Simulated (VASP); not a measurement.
# Al2CoO4 (Fd-3m) in VASP: notebook

One crystal, Al2CoO4, is run at these levels: PBE+U; tasks: single point.

Program: VASP 6.6.1. These are calculated values, not measurements. Logs are shortened: lines on timing, memory, paths and dates and some standing lists are left out, and cuts for length are marked.

### Step 1. The crystal as given

It takes space group Fd-3m (No. 227, cubic). The conventional cell has a = 8.190 Å, b = 8.190 Å, c = 8.190 Å, α = 90.00°, β = 90.00°, γ = 90.00°. Around Al (site symmetry -3m) lie 6 O at 1.94 Å. Co (site symmetry -43m) has 4 O at 1.98 Å as nearest neighbours. Around O (site symmetry 3m) lie 3 Al at 1.94 Å and 1 Co at 1.98 Å.

The cell is a database's computed one.

### Step 2. Single point, PBE+U, collinear spin, typed start

INCAR reads:

```
  ALGO = Fast
  EDIFF = 1E-7
  ENCUT = 520
  GGA = PE
  ISIF = 2
  ISMEAR = 0
  ISPIN = 2
  LASPH = True
  LCHARG = False
  LDAU = True
  LDAUJ = 0 0 0
  LDAUL = -1 2 -1
  LDAUPRINT = 1
  LDAUTYPE = 2
  LDAUU = 0 3.3 0
  LMAXMIX = 4
  LORBIT = 11
  LREAL = False
  LWAVE = False
  MAGMOM = 0 0 0 0 2.71 -2.71 0 0 0 0 0 0 0 0
  NBANDS = 56
  NELM = 150
  PREC = Accurate
  SIGMA = 0.05
```

KPOINTS reads:

```
k-points
0
Gamma
  4 4 4
```

POSCAR reads:

```
Al2CoO4
1.0
    0.0000000000      4.0951115481      4.0951115481
    4.0951115481      0.0000000000      4.0951115481
    4.0951115481      4.0951115481      0.0000000000
Al Co O
4 2 8
Direct
    0.6250000022      0.1249999935      0.6250000022
    0.1249999935      0.6250000022      0.6250000022
    0.6250000022      0.6250000022      0.1249999935
    0.6250000022      0.6250000022      0.6250000022
    0.0000000000      0.0000000000      0.0000000000
    0.2500000000      0.2500000000      0.2500000000
    0.3896221318      0.8311336047      0.3896221318
    0.8603778668      0.8603778668      0.8603778668
    0.3896221318      0.3896221318      0.8311336047
    0.8311336047      0.3896221318      0.3896221318
    0.4188663997      0.8603778668      0.8603778668
    0.8603778668      0.8603778668      0.4188663997
    0.3896221318      0.3896221318      0.3896221318
    0.8603778668      0.4188663997      0.8603778668
```

Potentials or basis: VASP PAW PBE potentials, release 64 (Al, Co, O).

Started as:

```bash
cat potpaw_PBE.64/Al/POTCAR potpaw_PBE.64/Co/POTCAR potpaw_PBE.64/O/POTCAR > POTCAR
mpirun -np 1 vasp_std > vasp.out
```

OUTCAR:

```text
EDIFF = 1E-7
   ENCUT = 520
   GGA = PE
   ISIF = 2
   ISMEAR = 0
   ISPIN = 2
   LASPH = True
   LORBIT = 11
   LREAL = False
   NELM = 150
   PREC = Accurate

 ion  position               nearest neighbor table
   1  0.625  0.125  0.625-  11 1.94  12 1.94   8 1.94  13 1.94  10 1.94   9 1.94   2 2.90   3 2.90
                             4 2.90   3 2.90   4 2.90   2 2.90
   2  0.125  0.625  0.625-  14 1.94  12 1.94   8 1.94  13 1.94   9 1.94   7 1.94   1 2.90   3 2.90
                             4 2.90   4 2.90   3 2.90   1 2.90
   3  0.625  0.625  0.125-  11 1.94  14 1.94   8 1.94  13 1.94  10 1.94   7 1.94   1 2.90   2 2.90
                             4 2.90   4 2.90   1 2.90   2 2.90
   4  0.625  0.625  0.625-  11 1.94  12 1.94  14 1.94   7 1.94   9 1.94  10 1.94   1 2.90   2 2.90
                             3 2.90   3 2.90   1 2.90   2 2.90
   5  0.000  0.000  0.000-   8 1.98  11 1.98  12 1.98  14 1.98
   6  0.250  0.250  0.250-   7 1.98   9 1.98  10 1.98  13 1.98
   7  0.390  0.831  0.390-   4 1.94   3 1.94   2 1.94   6 1.98
   8  0.860  0.860  0.860-   3 1.94   2 1.94   1 1.94   5 1.98
   9  0.390  0.390  0.831-   4 1.94   2 1.94   1 1.94   6 1.98
  10  0.831  0.390  0.390-   4 1.94   3 1.94   1 1.94   6 1.98
  11  0.419  0.860  0.860-   1 1.94   3 1.94   4 1.94   5 1.98
  12  0.860  0.860  0.419-   1 1.94   2 1.94   4 1.94   5 1.98
  13  0.390  0.390  0.390-   1 1.94   2 1.94   3 1.94   6 1.98
  14  0.860  0.419  0.860-   2 1.94   3 1.94   4 1.94   5 1.98

  LATTYP: Found a face centered cubic cell.
 ALAT       =     8.1902230962

  Lattice vectors:

 A1 = (   0.0000000000,   4.0951115481,   4.0951115481)
 A2 = (   4.0951115481,   0.0000000000,   4.0951115481)
 A3 = (   4.0951115481,   4.0951115481,   0.0000000000)

Analysis of symmetry for initial positions (statically):
=====================================================================
 Subroutine PRICEL returns:
 Original cell was already a primitive cell.

 Routine SETGRP: Setting up the symmetry group for a
 face centered cubic supercell.

 Subroutine GETGRP returns: Found 48 space group operations
 (whereof 24 operations were pure point group operations)
 out of a pool of 48 trial point group operations.

The static configuration has the point symmetry T_d .
 The point group associated with its full space group is O_h .

Analysis of symmetry for dynamics (positions and initial velocities):
=====================================================================
 Subroutine PRICEL returns:
 Original cell was already a primitive cell.

 Routine SETGRP: Setting up the symmetry group for a
 face centered cubic supercell.

 Subroutine GETGRP returns: Found 48 space group operations
 (whereof 24 operations were pure point group operations)
 out of a pool of 48 trial point group operations.

The dynamic configuration has the point symmetry T_d .
 The point group associated with its full space group is O_h .

Analysis of structural, dynamic, and magnetic symmetry:
=====================================================================
 Subroutine PRICEL returns:
 Original cell was already a primitive cell.

 Routine SETGRP: Setting up the symmetry group for a
 face centered cubic supercell.

 Subroutine GETGRP returns: Found 48 space group operations
 (whereof 24 operations were pure point group operations)
 out of a pool of 48 trial point group operations.

The overall configuration has the point symmetry T_d .
 The point group associated with its full space group is O_h .

 Subroutine INISYM returns: Found 48 space group operations
 (whereof 24 operations are pure point group operations),
 and found     1 'primitive' translations

----------------------------------------------------------------------------------------

                                     Primitive cell

[... 197 lines left out ...]

  o =  0.1098  v =  1.0000  0.0000  0.0000  0.0000  0.0000  0.0000  0.0000  0.0000  0.0000  0.0000      0.0000  0.0000  0.0000  0.0000  0.0000  0.0000  0.0000  0.0000  0.0000  0.0000
  o =  0.1098  v =  0.0000  0.9994 -0.0000  0.0360  0.0000  0.0000  0.0000  0.0000  0.0000  0.0000      0.0000  0.0000  0.0000  0.0000  0.0000  0.0000  0.0000  0.0000  0.0000  0.0000
  o =  0.1098  v =  0.0000  0.0360 -0.0000 -0.9994  0.0000  0.0000  0.0000  0.0000  0.0000  0.0000      0.0000  0.0000  0.0000  0.0000  0.0000  0.0000  0.0000  0.0000  0.0000  0.0000
  o =  0.9636  v =  0.0000 -0.0000 -0.9387  0.0000  0.3448  0.0000  0.0000  0.0000  0.0000  0.0000      0.0000  0.0000  0.0000  0.0000  0.0000  0.0000  0.0000  0.0000  0.0000  0.0000
  o =  0.9636  v =  0.0000 -0.0000  0.3448  0.0000  0.9387  0.0000  0.0000  0.0000  0.0000  0.0000      0.0000  0.0000  0.0000  0.0000  0.0000  0.0000  0.0000  0.0000  0.0000  0.0000
  o =  0.9688  v =  0.0000  0.0000  0.0000  0.0000  0.0000  0.0000 -0.0000 -0.9357  0.0000 -0.3527      0.0000  0.0000  0.0000  0.0000  0.0000  0.0000  0.0000  0.0000  0.0000  0.0000
  o =  0.9688  v =  0.0000  0.0000  0.0000  0.0000  0.0000  0.0000 -0.0000 -0.3527  0.0000  0.9357      0.0000  0.0000  0.0000  0.0000  0.0000  0.0000  0.0000  0.0000  0.0000  0.0000
  o =  0.9870  v =  0.0000  0.0000  0.0000  0.0000  0.0000  0.0000 -0.9927  0.0000  0.1207 -0.0000      0.0000  0.0000  0.0000  0.0000  0.0000  0.0000  0.0000  0.0000  0.0000  0.0000
  o =  0.9870  v =  0.0000  0.0000  0.0000  0.0000  0.0000  1.0000  0.0000  0.0000  0.0000  0.0000      0.0000  0.0000  0.0000  0.0000  0.0000  0.0000  0.0000  0.0000  0.0000  0.0000
  o =  0.9870  v =  0.0000  0.0000  0.0000  0.0000  0.0000  0.0000 -0.1207 -0.0000 -0.9927 -0.0000      0.0000  0.0000  0.0000  0.0000  0.0000  0.0000  0.0000  0.0000  0.0000  0.0000

 number of electron      78.0000014 magnetization       0.0000000

 Free energy of the ion-electron system (eV)
  ---------------------------------------------------
  ext. energy  EPLUGINS =         0.00000000
  ---------------------------------------------------
  free energy    TOTEN  =      -100.05415540 eV

  energy without entropy =     -100.05415540  energy(sigma->0) =     -100.05415540

 E-fermi :   5.9252     XC(G=0): -11.2147

 val. band max:        5.6279239974   @ k =   0.5000   0.5000   0.0000
 cond. band min:       9.0326065563   @ k =   0.5000   0.0000   0.0000
 fundamental gap:      3.4046825590
 Fermi energy:         5.9252078717

 spin component 1

 k-point     1 :       0.0000    0.0000    0.0000
  band No.  band energies     occupation
      1     -13.7194      1.00000
      2     -12.3304      1.00000
      3     -11.7726      1.00000
      4     -11.7726      1.00000
      5     -11.7726      1.00000
      6     -11.4204      1.00000
[... 421 lines left out ...]
     50      16.2603      0.00000
     51      16.3800      0.00000
 Fermi energy:         5.9252078717

 spin component 2

 k-point     1 :       0.0000    0.0000    0.0000
  band No.  band energies     occupation
      1     -13.7194      1.00000
      2     -12.3304      1.00000
      3     -11.7726      1.00000
      4     -11.7726      1.00000
      5     -11.7726      1.00000
      6     -11.4204      1.00000
[... 421 lines left out ...]
     50      16.2604      0.00000
     51      16.3799      0.00000
 [bands above 51 left out]

------------------------ aborting loop because EDIFF is reached ----------------------------------------

  FORCE on cell =-STRESS in cart. coord.  units (eV):
  Direction    XX          YY          ZZ          XY          YZ          ZX
  --------------------------------------------------------------------------------------
  -------------------------------------------------------------------------------------
  Total       -0.5830398     -0.5830398     -0.5830398      0.0000000      0.0000000     -0.0000000
  in kB       -6.8011375     -6.8011375     -6.8011375      0.0000000      0.0000000     -0.0000000
  external PRESSURE =      -6.8011375 kB  Pullay stress =       0.0000000 kB

 VOLUME and BASIS-vectors are now :
 -----------------------------------------------------------------------------
  energy-cutoff  :      520.00
  volume of cell :      137.35
      direct lattice vectors                 reciprocal lattice vectors
     0.000000000  4.095111548  4.095111548    -0.122096796  0.122096796  0.122096796
     4.095111548  0.000000000  4.095111548     0.122096796 -0.122096796  0.122096796
     4.095111548  4.095111548  0.000000000     0.122096796  0.122096796 -0.122096796

 POSITION                                       TOTAL-FORCE (eV/Angst)
 -----------------------------------------------------------------------------------
      3.07133      5.11889      3.07133        -0.000000     -0.000000     -0.000000
      5.11889      3.07133      3.07133        -0.000000     -0.000000     -0.000000
      3.07133      3.07133      5.11889        -0.000000     -0.000000     -0.000000
      5.11889      5.11889      5.11889        -0.000000     -0.000000     -0.000000
      0.00000      0.00000      0.00000        -0.000000     -0.000000     -0.000000
      2.04756      2.04756      2.04756        -0.000000     -0.000000     -0.000000
      4.99913      3.19109      4.99913         0.053347     -0.053347      0.053347
      7.04669      7.04669      7.04669         0.053347      0.053347      0.053347
      4.99913      4.99913      3.19109         0.053347      0.053347     -0.053347
      3.19109      4.99913      4.99913        -0.053347      0.053347      0.053347
      7.04669      5.23865      5.23865         0.053347     -0.053347     -0.053347
      5.23865      5.23865      7.04669        -0.053347     -0.053347      0.053347
      3.19109      3.19109      3.19109        -0.053347     -0.053347     -0.053347
      5.23865      7.04669      5.23865        -0.053347      0.053347     -0.053347
 -----------------------------------------------------------------------------------
    total drift:                               -0.000002     -0.000002     -0.000002

  FREE ENERGIE OF THE ION-ELECTRON SYSTEM (eV)
  ---------------------------------------------------
  free  energy   TOTEN  =      -100.0541553955 eV

  energy  without entropy=     -100.0541553955  energy(sigma->0) =     -100.05415540

 total charge

# of ion       s       p       d       tot
------------------------------------------
    1        0.307   0.382   0.000   0.689
    2        0.307   0.382   0.000   0.689
    3        0.307   0.382   0.000   0.689
    4        0.307   0.382   0.000   0.689
    5        0.339   0.414   7.131   7.884
    6        0.339   0.414   7.131   7.884
    7        1.547   3.581   0.000   5.128
    8        1.547   3.581   0.000   5.128
    9        1.547   3.581   0.000   5.128
   10        1.547   3.581   0.000   5.128
   11        1.547   3.581   0.000   5.128
   12        1.547   3.581   0.000   5.128
   13        1.547   3.581   0.000   5.128
   14        1.547   3.581   0.000   5.128
--------------------------------------------------
tot         14.283  31.005  14.262  59.549

 magnetization (x)

# of ion       s       p       d       tot
------------------------------------------
    1        0.000   0.000   0.000   0.000
    2        0.000   0.000   0.000   0.000
    3        0.000   0.000   0.000   0.000
    4        0.000   0.000   0.000   0.000
    5        0.016   0.046   2.640   2.703
    6       -0.016  -0.046  -2.640  -2.703
    7       -0.003  -0.037   0.000  -0.040
    8        0.003   0.037   0.000   0.040
    9       -0.003  -0.037   0.000  -0.040
   10       -0.003  -0.037   0.000  -0.040
   11        0.003   0.037   0.000   0.040
   12        0.003   0.037   0.000   0.040
   13       -0.003  -0.037   0.000  -0.040
   14        0.003   0.037   0.000   0.040
--------------------------------------------------
tot          0.000  -0.000   0.000   0.000
```

Wall time 3.1 min (1 thread of Intel Xeon 6975P-C (Granite Rapids), shared host); peak memory 0.44 GiB.

Results:

| Quantity | Value |
| --- | --- |
| Free energy | -100.0542 eV |
| Pressure | -0.7 GPa |
| Largest force | 0.092 eV/Å |
| Band gap on the k mesh | 3.40 eV, indirect (least direct gap 3.47 eV) |
| Net moment | 0.00 μB per cell |
| Site moments | Al +0.00; Co +2.70, -2.70; O -0.04, +0.04 μB |
| Valence electrons inside the program's atomic spheres | Al 0.69; Co 7.88; O 5.13 |

Forces in eV/Å, atoms in the order of the input:
```
Al   0.000  0.000  0.000
Al   0.000  0.000  0.000
Al   0.000  0.000  0.000
Al   0.000  0.000  0.000
Co   0.000  0.000  0.000
Co   0.000  0.000  0.000
O    0.053 -0.053  0.053
O    0.053  0.053  0.053
O    0.053  0.053 -0.053
O   -0.053  0.053  0.053
O    0.053 -0.053 -0.053
O   -0.053 -0.053  0.053
O   -0.053 -0.053 -0.053
O   -0.053  0.053 -0.053
```

Eigenvalues of the final occupation matrices:
```
    site  spin  trace               eigenvalues
site 5 d     1   4.90  0.97 0.97 0.99 0.99 0.99
site 5 d     2   2.26  0.11 0.11 0.11 0.96 0.96
site 6 d     1   2.26  0.11 0.11 0.11 0.96 0.96
site 6 d     2   4.90  0.97 0.97 0.99 0.99 0.99
```

### Step 3. Single point, PBE+U, collinear spin, typed start

INCAR reads:

```
SYSTEM = Al2CoO4
PREC = Accurate
ENCUT = 520
EDIFF = 1E-7
ISMEAR = 0
SIGMA = 0.05
LREAL = .False.
LASPH = .True.
NELM = 150
ALGO = Fast
ISIF = 2
LWAVE = .False.
LCHARG = .False.
ISPIN = 2
MAGMOM = 0 0 0 0 2.71 2.71 0 0 0 0 0 0 0 0
LORBIT = 11
LMAXMIX = 4
LDAU = .True.
LDAUTYPE = 2
LDAUL = -1 2 -1
LDAUU = 0 3.3 0
LDAUJ = 0 0 0
LDAUPRINT = 1
GGA = PE
NBANDS = 56
```

KPOINTS reads:

```
regular mesh
0
Gamma
  4 4 4
  0 0 0
```

POSCAR reads:

```
Al2CoO4
1.0
    0.0000000000      4.0950470708      4.0950470708
    4.0950470708      0.0000000000      4.0950470708
    4.0950470708      4.0950470708      0.0000000000
Al Co O
4 2 8
Direct
    0.6250000000      0.1250000000      0.6250000000
    0.1250000000      0.6250000000      0.6250000000
    0.6250000000      0.6250000000      0.1250000000
    0.6250000000      0.6250000000      0.6250000000
    0.0000000000      0.0000000000      0.0000000000
    0.2500000000      0.2500000000      0.2500000000
    0.3895976198      0.8312071406      0.3895976198
    0.8604023802      0.8604023802      0.8604023802
    0.3895976198      0.3895976198      0.8312071406
    0.8312071406      0.3895976198      0.3895976198
    0.4187928594      0.8604023802      0.8604023802
    0.8604023802      0.8604023802      0.4187928594
    0.3895976198      0.3895976198      0.3895976198
    0.8604023802      0.4187928594      0.8604023802
```

Potentials or basis: VASP PAW PBE potentials, release 64 (Al, Co, O).

Started as:

```bash
cat potpaw_PBE.64/Al/POTCAR potpaw_PBE.64/Co/POTCAR potpaw_PBE.64/O/POTCAR > POTCAR
mpirun -np 1 vasp_std > vasp.out
```

Run time: 2.8 min. Hardware: 1 thread of Intel Xeon 6975P-C (Granite Rapids), shared host; peak memory 0.44 GiB.

The run converged. Its results:

```
Free energy                                           : -100.0369 eV
Pressure                                              : -0.6 GPa
Largest force                                         : 0.080 eV/Å
Band gap on the k mesh                                : 3.24 eV, indirect (least direct gap 3.39 eV)
Net moment                                            : 6.00 μB per cell
Site moments                                          : Al +0.00; Co +2.71; O +0.04 μB
Valence electrons inside the program's atomic spheres : Al 0.69; Co 7.89; O 5.13
```

Forces on the atoms (eV/Å):
```
Al   0.000  0.000  0.000
Al   0.000  0.000  0.000
Al   0.000  0.000  0.000
Al   0.000  0.000  0.000
Co   0.000  0.000  0.000
Co   0.000  0.000  0.000
O    0.046 -0.046  0.046
O    0.046  0.046  0.046
O    0.046  0.046 -0.046
O   -0.046  0.046  0.046
O    0.046 -0.046 -0.046
O   -0.046 -0.046  0.046
O   -0.046 -0.046 -0.046
O   -0.046  0.046 -0.046
```

Levels at points of the mesh, in eV from the valence-band top:
Spin up:
```tsv
k point	band 40	band 41	band 42	band 43	band 44	band 45
(0.00, 0.00, 0.00)	-0.16	-0.16	-0.16	3.59	7.45	7.45
(0.50, 0.00, 0.00)	-0.50	-0.48	-0.48	5.89	6.13	7.97
(0.50, 0.50, 0.00)	-0.83	-0.61	-0.61	6.63	6.63	8.46
```
Spin down:
```tsv
k point	band 34	band 35	band 36	band 37	band 38	band 39
(0.00, 0.00, 0.00)	-0.48	-0.38	-0.38	3.34	3.34	3.34
(0.50, 0.00, 0.00)	-0.36	-0.14	-0.14	3.31	3.49	3.49
(0.50, 0.50, 0.00)	-0.45	0.00	0.00	3.43	3.43	3.48
```

Eigenvalues of the final occupation matrices:
```tsv
site	spin	trace	eigenvalues
site 5 d	1	4.90	0.97 0.97 0.99 0.99 0.99
site 5 d	2	2.26	0.11 0.11 0.11 0.96 0.96
site 6 d	1	4.90	0.97 0.97 0.99 0.99 0.99
site 6 d	2	2.26	0.11 0.11 0.11 0.96 0.96
```

A k mesh can miss the band edges. The state reached can hang on the start; a lower one may exist.
